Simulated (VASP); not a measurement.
# Rb4Hf2F11 (a cell with a defect) in VASP: a series of runs

Runs on Rb4Hf2F11 (a cell with a defect). Level: PBE. Tasks: single point.

All numbers are computed with VASP 6.6.1; they aren't measurements. Logs are shortened: lines on timing, memory, paths and dates and some standing lists are left out, and cuts for length are marked.

**1. Starting point**

The cell holds a defect, 17 atoms: a = 6.107 Å, b = 6.107 Å, c = 9.587 Å, α = 90.00°, β = 90.00°, γ = 120.00°.

**2. Single point, PBE**

The input, INCAR:

```
SYSTEM = Rb4Hf2F11
PREC = Accurate ; ENCUT = 520
EDIFF = 1E-6 ; ISMEAR = -1
SIGMA = 0.05 ; LREAL = Auto
LASPH = .TRUE. ; NELM = 60
ALGO = Fast ; ISIF = 2
LWAVE = .FALSE. ; LCHARG = .FALSE.
GGA = PE ; NBANDS = 80
```

The input, KPOINTS:

```
regular mesh
0
G
  3 3 2
  0 0 0
```

The input, POSCAR:

```
Rb4Hf2F11
1.0
    6.1065786400     -0.0000002100      0.0000000000
   -3.0532890000      5.2884524200      0.0000000000
    0.0000000000      0.0000000000      9.5869500000
Hf F Rb
2 11 4
Direct
   -0.0095090842     -0.0049074852      0.0028733852
    0.0029531073      0.0012757987      0.5009740324
    0.1793334493      0.8583261562      0.1072233609
    0.1794109799      0.3206176218      0.1073151524
    0.6604524141      0.8303176033      0.1095211720
    0.8469786007      0.1595081341      0.3813033342
    0.3238471284      0.1615569169      0.3868836283
    0.8466255935      0.6872604477      0.3811500008
    0.1599467691      0.8371367807      0.6135517553
    0.1604386848      0.3223024239      0.6136330115
    0.6817002514      0.8407599785      0.6134633017
    0.8333463800      0.1607873358      0.8905220117
   -0.1669162455     -0.3277862591      0.8905757306
    0.3351005374      0.6673737022      0.3489773077
    0.6678834867      0.3337738529      0.1549489671
    0.3263844129      0.6629949161      0.8492432943
    0.6673356461      0.3334635542      0.6546019328
```

Potentials or basis: VASP PAW PBE potentials, release 64 (Hf_pv, F, Rb_sv).

Run with:

```console
cat potpaw_PBE.64/Hf_pv/POTCAR potpaw_PBE.64/F/POTCAR potpaw_PBE.64/Rb_sv/POTCAR > POTCAR
mpirun -np 1 vasp_std > vasp.out
```

OUTCAR:

```text
SYSTEM = Rb4Hf2F11
   PREC = Accurate
   ENCUT = 520
   EDIFF = 1E-6
   ISMEAR = -1
   LREAL = Auto
   LASPH = .TRUE.
   NELM = 60
   ISIF = 2
   GGA = PE

 ion  position               nearest neighbor table
   1  0.990  0.995  0.003-   3 2.00   4 2.00  13 2.02  12 2.02   5 2.02  15 3.79  15 3.79  16 3.81
                            16 3.83  16 3.83  15 3.87  14 4.80  17 4.84  17 4.84
   2  0.003  0.001  0.501-  10 2.01  11 2.01   9 2.01   7 2.02   8 2.02   6 2.02  17 3.81  14 3.81
                            14 3.81  14 3.82  17 3.83  17 3.83  15 4.83  16 4.84  16 4.84
   3  0.179  0.858  0.107-   1 2.00  14 2.96  15 2.98  16 3.07  15 3.20
   4  0.179  0.321  0.107-   1 2.00  14 2.96  15 2.98  16 3.07  15 3.20
   5  0.660  0.830  0.110-   1 2.02  14 2.87  16 3.06  15 3.08  15 3.09
   6  0.847  0.160  0.381-   2 2.02  15 2.86  14 3.06  14 3.08  17 3.22
   7  0.324  0.162  0.387-   2 2.02  15 2.87  14 3.07  14 3.08  17 3.14
   8  0.847  0.687  0.381-   2 2.02  15 2.86  14 3.06  14 3.08  17 3.22
   9  0.160  0.837  0.614-   2 2.01  16 2.89  17 3.07  17 3.09  14 3.12
  10  0.160  0.322  0.614-   2 2.01  16 2.89  17 3.07  17 3.09  14 3.13
  11  0.682  0.841  0.613-   2 2.01  16 2.94  17 3.08  17 3.08  14 3.13
  12  0.833  0.161  0.891-   1 2.02  17 2.89  16 3.06  16 3.09  15 3.10
  13  0.833  0.672  0.891-   1 2.02  17 2.89  16 3.07  16 3.09  15 3.10
  14  0.335  0.667  0.349-   5 2.87   4 2.96   3 2.96   6 3.06   8 3.06   7 3.07   7 3.08   8 3.08
                             6 3.08   9 3.12  10 3.13  11 3.13   2 3.81   2 3.81   2 3.82  15 3.98
  15  0.668  0.334  0.155-   8 2.86   6 2.86   7 2.87   4 2.98   3 2.98   5 3.08   5 3.09  13 3.10
                            12 3.10   3 3.20   4 3.20   1 3.79   1 3.79   1 3.87  14 3.98  14 3.99
  16  0.326  0.663  0.849-  10 2.89   9 2.89  11 2.94   5 3.06  12 3.06  13 3.07   3 3.07   4 3.07
                            13 3.09  12 3.09   1 3.81   1 3.83   1 3.83  17 3.95  17 4.01  17 4.01
  17  0.667  0.333  0.655-  12 2.89  13 2.89   9 3.07  10 3.07  11 3.08  11 3.08  10 3.09   9 3.09
                             7 3.14   6 3.22   8 3.22   2 3.81   2 3.83   2 3.83  16 3.95  16 4.01

  LATTYP: Found a hexagonal cell.
 ALAT       =     6.1065786400
 C/A-ratio  =     1.5699380234

  Lattice vectors:

 A1 = (   6.1065786400,  -0.0000002100,   0.0000000000)
 A2 = (  -3.0532890000,   5.2884524200,   0.0000000000)
 A3 = (   0.0000000000,   0.0000000000,   9.5869500000)

Analysis of symmetry for initial positions (statically):
=====================================================================
 Subroutine PRICEL returns:
 Original cell was already a primitive cell.

 Routine SETGRP: Setting up the symmetry group for a
 hexagonal supercell.

 Subroutine GETGRP returns: Found  1 space group operations
 (whereof  1 operations were pure point group operations)
 out of a pool of 24 trial point group operations.

The static configuration has the point symmetry C_1 .

Analysis of symmetry for dynamics (positions and initial velocities):
=====================================================================
 Subroutine PRICEL returns:
 Original cell was already a primitive cell.

 Routine SETGRP: Setting up the symmetry group for a
 hexagonal supercell.

 Subroutine GETGRP returns: Found  1 space group operations
 (whereof  1 operations were pure point group operations)
 out of a pool of 24 trial point group operations.

The dynamic configuration has the point symmetry C_1 .

 Subroutine INISYM returns: Found  1 space group operations
 (whereof  1 operations are pure point group operations),
 and found     1 'primitive' translations

----------------------------------------------------------------------------------------

                                     Primitive cell

  volume of cell :     309.6043

  direct lattice vectors                    reciprocal lattice vectors
     6.106578640 -0.000000210  0.000000000     0.163757822  0.094545610  0.000000000
    -3.053289000  5.288452420  0.000000000     0.000000007  0.189091239  0.000000000
     0.000000000  0.000000000  9.586950000     0.000000000  0.000000000  0.104308461

  length of vectors
     6.106578640  6.106578642  9.586950000     0.189091239  0.189091239  0.104308461

  position of ions in fractional coordinates (direct lattice)
     0.990490916  0.995092515  0.002873385
     0.002953107  0.001275799  0.500974032
     0.179333449  0.858326156  0.107223361
     0.179410980  0.320617622  0.107315152
     0.660452414  0.830317603  0.109521172
     0.846978601  0.159508134  0.381303334
[... 9 lines left out ...]
     0.326384413  0.662994916  0.849243294
     0.667335646  0.333463554  0.654601933

  ion indices of the primitive-cell ions
   primitive index   ion index
                 1           1
                 2           2
                 3           3
                 4           4
                 5           5
                 6           6
[... 9 lines left out ...]
                16          16
                17          17

----------------------------------------------------------------------------------------

 KPOINTS: regular mesh

Automatic generation of k-mesh.
 Grid dimensions read from file:
 generate k-points for:    3    3    2

 Generating k-lattice:

  Cartesian coordinates                     Fractional coordinates (reciprocal lattice)
     0.054585941  0.031515203  0.000000000     0.333333333  0.000000000  0.000000000
     0.000000002  0.063030413  0.000000000    -0.000000000  0.333333333  0.000000000
     0.000000000  0.000000000  0.052154230     0.000000000  0.000000000  0.500000000

  Length of vectors
     0.063030413  0.063030413  0.052154230

  Shift w.r.t. Gamma in fractional coordinates (k-lattice)
     0.000000000  0.000000000  0.000000000

 Subroutine IBZKPT returns following result:
 ===========================================

 Found     10 irreducible k-points:

 Following reciprocal coordinates:
            Coordinates               Weight
  0.000000  0.000000  0.000000      1.000000
  0.333333 -0.000000  0.000000      2.000000
 -0.000000  0.333333  0.000000      2.000000
 -0.333333  0.333333  0.000000      2.000000
  0.333333  0.333333  0.000000      2.000000
  0.000000  0.000000  0.500000      1.000000
  0.333333 -0.000000  0.500000      2.000000
 -0.000000  0.333333  0.500000      2.000000
 -0.333333  0.333333  0.500000      2.000000
  0.333333  0.333333  0.500000      2.000000
   k-points           NKPTS =     10   k-points in BZ     NKDIM =     10   number of bands    NBANDS=     80
   number of dos      NEDOS =    301   number of ions     NIONS =     17
   total plane-waves  NPLWV = 165888
   dimension x,y,z NGX =    48 NGY =   48 NGZ =   72
   dimension x,y,z NGXF=    96 NGYF=   96 NGZF=  144
   ions per type =               2  11   4
   NGX,Y,Z   is equivalent  to a cutoff of  13.07, 13.07, 12.49 a.u.
   NGXF,Y,Z  is equivalent  to a cutoff of  26.14, 26.14, 24.97 a.u.
 SYSTEM =  Rb4Hf2F11
   PREC   = accura    normal or accurate (medium, high low for compatibility)
   ISTART =      0    job   : 0-new  1-cont  2-samecut
   ICHARG =      2    charge: 1-file 2-atom 10-const
   ISPIN  =      1    spin polarized calculation?
   LNONCOLLINEAR =      F non collinear calculations
   LSORBIT =      F    spin-orbit coupling
   LASPH  =      T    aspherical Exc in radial PAW
   ENCUT  =  520.0 eV  38.22 Ry    6.18 a.u.  11.35 11.35 17.83*2*pi/ulx,y,z
   NELM   =     60;   NELMIN=  2; NELMDL= -5     # of ELM steps
   EDIFF  = 0.1E-05   stopping-criterion for ELM
   LREAL  =      T    real-space projection
   EDIFFG = 0.1E-04   stopping-criterion for IOM
   NSW    =      0    number of steps for IOM
   IBRION =     -1    ionic relax: 0-MD 1-quasi-New 2-CG
   NFREE  =      0    steps in history (QN), initial steepest desc. (CG)
   ISIF   =      2    stress and relaxation
   ISYM   =      2    0-nonsym 1-usesym 2-fastsym
   POTIM  = 0.5000    time-step for ionic-motion
   TEBEG  =    0.0;   TEEND  =   0.0 temperature during run
   PSTRESS=    0.0 pullay stress
   NELECT =     133.0000    total number of electrons
   NUPDOWN=      -1.0000    fix difference up-down
   EMIN   =  10.00;   EMAX   =-10.00  energy-range for DOS
   EFERMI =   0.00;   METHOD = LEGACY
   ISMEAR =    -1;   SIGMA  =   0.05  broadening in eV -4-tet -1-fermi 0-gaus
   EFERMI_NEDOS =   21; number of points for ismear=-14 and -15
   IALGO  =     68    algorithm
   IMIX   =      4    mixing-type and parameters
     AMIX     =   0.40;   BMIX     =  1.00
     AMIX_MAG =   1.60;   BMIX_MAG =  1.00
  volume/ion in A,a.u.               =      18.21       122.90
  Fermi-wavevector in a.u.,A,eV,Ry     =   1.235254  2.334292 20.760493  1.525853
  Thomas-Fermi vector in A             =   2.369911
   LORBIT       =      0    0 simple, 1 ext, 2 COOP (PROOUT), +10 PAW based schemes
   GGA     = PE    functional components
   LHFCALC =     F    Hartree Fock is set to
   AEXX    =    0.0000 exact exchange contribution
   IVDW    =     0    specifies the selected vdW correction
   LEPSILON=     F    determine dielectric tensor
   LRPA    =     F    only Hartree local field effects (RPA)
 non-spin polarized calculation
 RMM-DIIS sequential band-by-band and
  energy-cutoff  :      520.00
  volume of cell :      309.60
 maximum number of plane-waves:      8351
 NGX is ok and might be reduce to    48
   NGX = 23   NGY = 23   NGZ = 35

 number of electron     133.0000013 magnetization

 Free energy of the ion-electron system (eV)
  ---------------------------------------------------
  ext. energy  EPLUGINS =         0.00000000
  ---------------------------------------------------
  free energy    TOTEN  =       -98.96536797 eV

  energy without entropy =      -98.92390698  energy(sigma->0) =      -98.94463748

 E-fermi :   3.1732     XC(G=0):  -8.7746

 val. band max:        3.1655014105   @ k =  -0.3333   0.3333   0.0000
 cond. band min:       3.2012684202   @ k =  -0.0000   0.3333   0.5000
 fundamental gap:      0.0357670097
 Fermi energy:         3.1731970476

 k-point     1 :       0.0000    0.0000    0.0000
  band No.  band energies     occupation
      1     -30.8790      2.00000
      2     -30.8783      2.00000
      3     -30.8498      2.00000
      4     -30.7720      2.00000
      5     -30.7530      2.00000
      6     -30.5031      2.00000
[... 70 lines left out ...]
     77       7.1600      0.00000
     78       7.2717      0.00000

 k-point     2 :       0.3333   -0.0000    0.0000
  band No.  band energies     occupation
      1     -30.8791      2.00000
      2     -30.8790      2.00000
      3     -30.8495      2.00000
      4     -30.7721      2.00000
      5     -30.7535      2.00000
      6     -30.5031      2.00000
[... 70 lines left out ...]
     77       7.2510      0.00000
     78       7.4282      0.00000
[... 565 lines left out ...]
     77       7.2246      0.00000
     78       7.3509      0.00000

 k-point    10 :       0.3333    0.3333    0.5000
  band No.  band energies     occupation
      1     -30.8796      2.00000
      2     -30.8789      2.00000
      3     -30.8494      2.00000
      4     -30.7726      2.00000
      5     -30.7533      2.00000
      6     -30.5031      2.00000
[... 70 lines left out ...]
     77       7.0671      0.00000
     78       7.1770      0.00000
 [bands above 78 left out]

------------------------ aborting loop because EDIFF is reached ----------------------------------------

  FORCE on cell =-STRESS in cart. coord.  units (eV):
  Direction    XX          YY          ZZ          XY          YZ          ZX
  --------------------------------------------------------------------------------------
  -------------------------------------------------------------------------------------
  Total        2.8252359      2.5637714      2.0002883      0.2244445     -0.0472862     -0.0815664
  in kB       14.6203674     13.2673099     10.3513302      1.1614820     -0.2447024     -0.4220994
  external PRESSURE =      12.7463359 kB  Pullay stress =       0.0000000 kB

 VOLUME and BASIS-vectors are now :
 -----------------------------------------------------------------------------
  energy-cutoff  :      520.00
  volume of cell :      309.60
      direct lattice vectors                 reciprocal lattice vectors
     6.106578640 -0.000000210  0.000000000     0.163757822  0.094545610  0.000000000
    -3.053289000  5.288452420  0.000000000     0.000000007  0.189091239  0.000000000
     0.000000000  0.000000000  9.586950000     0.000000000  0.000000000  0.104308461

 POSITION                                       TOTAL-FORCE (eV/Angst)
 -----------------------------------------------------------------------------------
      3.01021      5.26250      0.02755        -0.066262     -0.037402      0.079910
      0.01414      0.00675      4.80281        -0.000203     -0.000377     -0.024904
     -1.52560      4.53922      1.02794        -0.148354      0.071804     -0.099063
      0.11665      1.69557      1.02883        -0.012973     -0.165259     -0.100651
      1.49791      4.39109      1.04997         0.105908      0.060820     -0.081015
      4.68512      0.84355      3.65554         0.140063     -0.079890      0.111419
[... 9 lines left out ...]
     -0.03122      3.50622      8.14165        -0.000329      0.000248      0.001279
      3.05698      1.76351      6.27564        -0.000305      0.000086      0.000854
 -----------------------------------------------------------------------------------
    total drift:                                0.009758      0.002864      0.003943

  FREE ENERGIE OF THE ION-ELECTRON SYSTEM (eV)
  ---------------------------------------------------
  free  energy   TOTEN  =       -98.9653679666 eV

  energy  without entropy=      -98.9239069834  energy(sigma->0) =      -98.94463748
```

Wall time 19 min (1 thread of Intel Xeon Platinum 8175M at 2.50GHz (Skylake/Cascade Lake), shared host); peak memory 0.49 GiB.

Results:

```yaml
Free_energy: -98.9654 eV
Pressure: 1.3 GPa
Largest_force: 0.197 eV/Å
Band_gap_on_the_k_mesh: none (metal or under the smearing width)
```

Forces in eV/Å, atoms in the order of the input:
```
Hf  -0.066 -0.037  0.080
Hf   0.000  0.000 -0.025
F   -0.148  0.072 -0.099
F   -0.013 -0.165 -0.101
F    0.106  0.061 -0.081
F    0.140 -0.080  0.111
F   -0.141 -0.081  0.107
F    0.002  0.161  0.113
F   -0.142  0.086 -0.097
F    0.003 -0.166 -0.096
F    0.141  0.081 -0.100
F    0.122 -0.077  0.096
F   -0.004  0.143  0.095
Rb   0.000  0.000 -0.005
Rb   0.002  0.001  0.000
Rb   0.000  0.000  0.001
Rb   0.000  0.000  0.001
```

Stress tensor (GPa, compression positive):
```
 1.46  0.12 -0.04
 0.12  1.33 -0.02
-0.04 -0.02  1.04
```

Levels at points of the mesh, in eV from the Fermi level:
| k point | band 65 | band 66 | band 67 | band 68 | band 69 | band 70 |
| --- | --- | --- | --- | --- | --- | --- |
| (0.00, 0.00, 0.00) | -6.32 | -6.30 | -0.49 | 1.19 | 1.22 | 1.40 |
| (0.00, 0.00, 0.50) | -6.29 | -6.28 | -0.37 | 1.20 | 1.26 | 1.37 |

Caveat: the k mesh is coarse (spacing up to 0.40 Å⁻¹), so the values aren't converged; an odd number of electrons without spin polarisation forces a metal; a magnetic or distorted state may lie lower.

**3. Single point, PBE**

The input, INCAR:

```
PREC = Accurate
ENCUT = 520
EDIFF = 1E-6
ISMEAR = -1
SIGMA = 0.05
LREAL = Auto
LASPH = T
NELM = 80
ALGO = Fast
ISIF = 2
LWAVE = F
LCHARG = F
GGA = PE
NBANDS = 80
```

The input, KPOINTS:

```
Automatic mesh
0
Gamma
  3 3 2
```

The input, POSCAR:

```
Rb4Hf2F11
1.0
    6.1065786400     -0.0000002100      0.0000000000
   -3.0532890000      5.2884524200      0.0000000000
    0.0000000000      0.0000000000      9.5869500000
Hf F Rb
2 11 4
Direct
    0.0036331511      0.0148342075      0.0000114739
    0.0032609010     -0.0043992075      0.5030077345
    0.1676683282      0.8546409566      0.1072625809
    0.1563915704      0.3255451493      0.1197318229
    0.6772334243      0.8417169691      0.1113965338
    0.8428625217      0.1645118662      0.3961544600
    0.3156139766      0.1666126489      0.3827446685
    0.8396199588      0.6863425986      0.3798786893
    0.1730249509      0.8276784376      0.6007104449
    0.1663760976      0.3007660670      0.6273954699
    0.6830979387      0.8266486670      0.6161523738
    0.8365140200      0.1736519690      0.8904597395
   -0.1035012750     -0.2631164869      0.8618459468
    0.3362038966      0.6674843206      0.3489750129
    0.6702335585      0.3365213487      0.1602273924
    0.3388707680      0.6756736730      0.8491698611
    0.6719683183      0.3322749269      0.6515099171
```

Potentials or basis: VASP PAW PBE potentials, release 64 (Hf_pv, F, Rb_sv).

Run with:

```console
cat potpaw_PBE.64/Hf_pv/POTCAR potpaw_PBE.64/F/POTCAR potpaw_PBE.64/Rb_sv/POTCAR > POTCAR
mpirun -np 1 vasp_std > vasp.out
```

Wall time 3.6 min (1 thread of Intel Xeon 6975P-C (Granite Rapids), shared host); peak memory 0.48 GiB.

The run converged. Its results:

```yaml
Free_energy: -98.8852 eV
Pressure: 1.4 GPa
Largest_force: 0.249 eV/Å
Band_gap_on_the_k_mesh: none (metal or under the smearing width)
```

Forces on the atoms (eV/Å):
```
Hf  -0.063 -0.051  0.052
Hf  -0.012  0.010 -0.038
F   -0.117  0.111 -0.087
F    0.039 -0.142 -0.119
F    0.116  0.035 -0.113
F    0.150 -0.077  0.071
F   -0.115 -0.086  0.119
F    0.023  0.172  0.117
F   -0.176  0.100 -0.051
F   -0.028 -0.129 -0.129
F    0.132  0.111 -0.121
F    0.162 -0.071  0.095
F   -0.123 -0.035  0.213
Rb   0.008  0.016 -0.003
Rb   0.009  0.014 -0.026
Rb   0.001  0.009  0.006
Rb  -0.005  0.012  0.015
```

Stress tensor (GPa, compression positive):
```
 1.42  0.15  0.02
 0.15  1.42 -0.06
 0.02 -0.06  1.49
```

Levels at points of the mesh, in eV from the Fermi level:
| k point | band 64 | band 65 | band 66 | band 67 | band 68 | band 69 |
| --- | --- | --- | --- | --- | --- | --- |
| (0.00, 0.00, 0.00) | -6.30 | -6.28 | -6.24 | -0.50 | 1.10 | 1.24 |
| (0.00, 0.00, 0.50) | -6.29 | -6.28 | -6.22 | -0.38 | 1.11 | 1.24 |

Caveat: the k mesh is coarse (spacing up to 0.40 Å⁻¹), so the values aren't converged; an odd number of electrons without spin polarisation forces a metal; a magnetic or distorted state may lie lower. Spin-orbit coupling is left out, which matters for the levels of Hf.
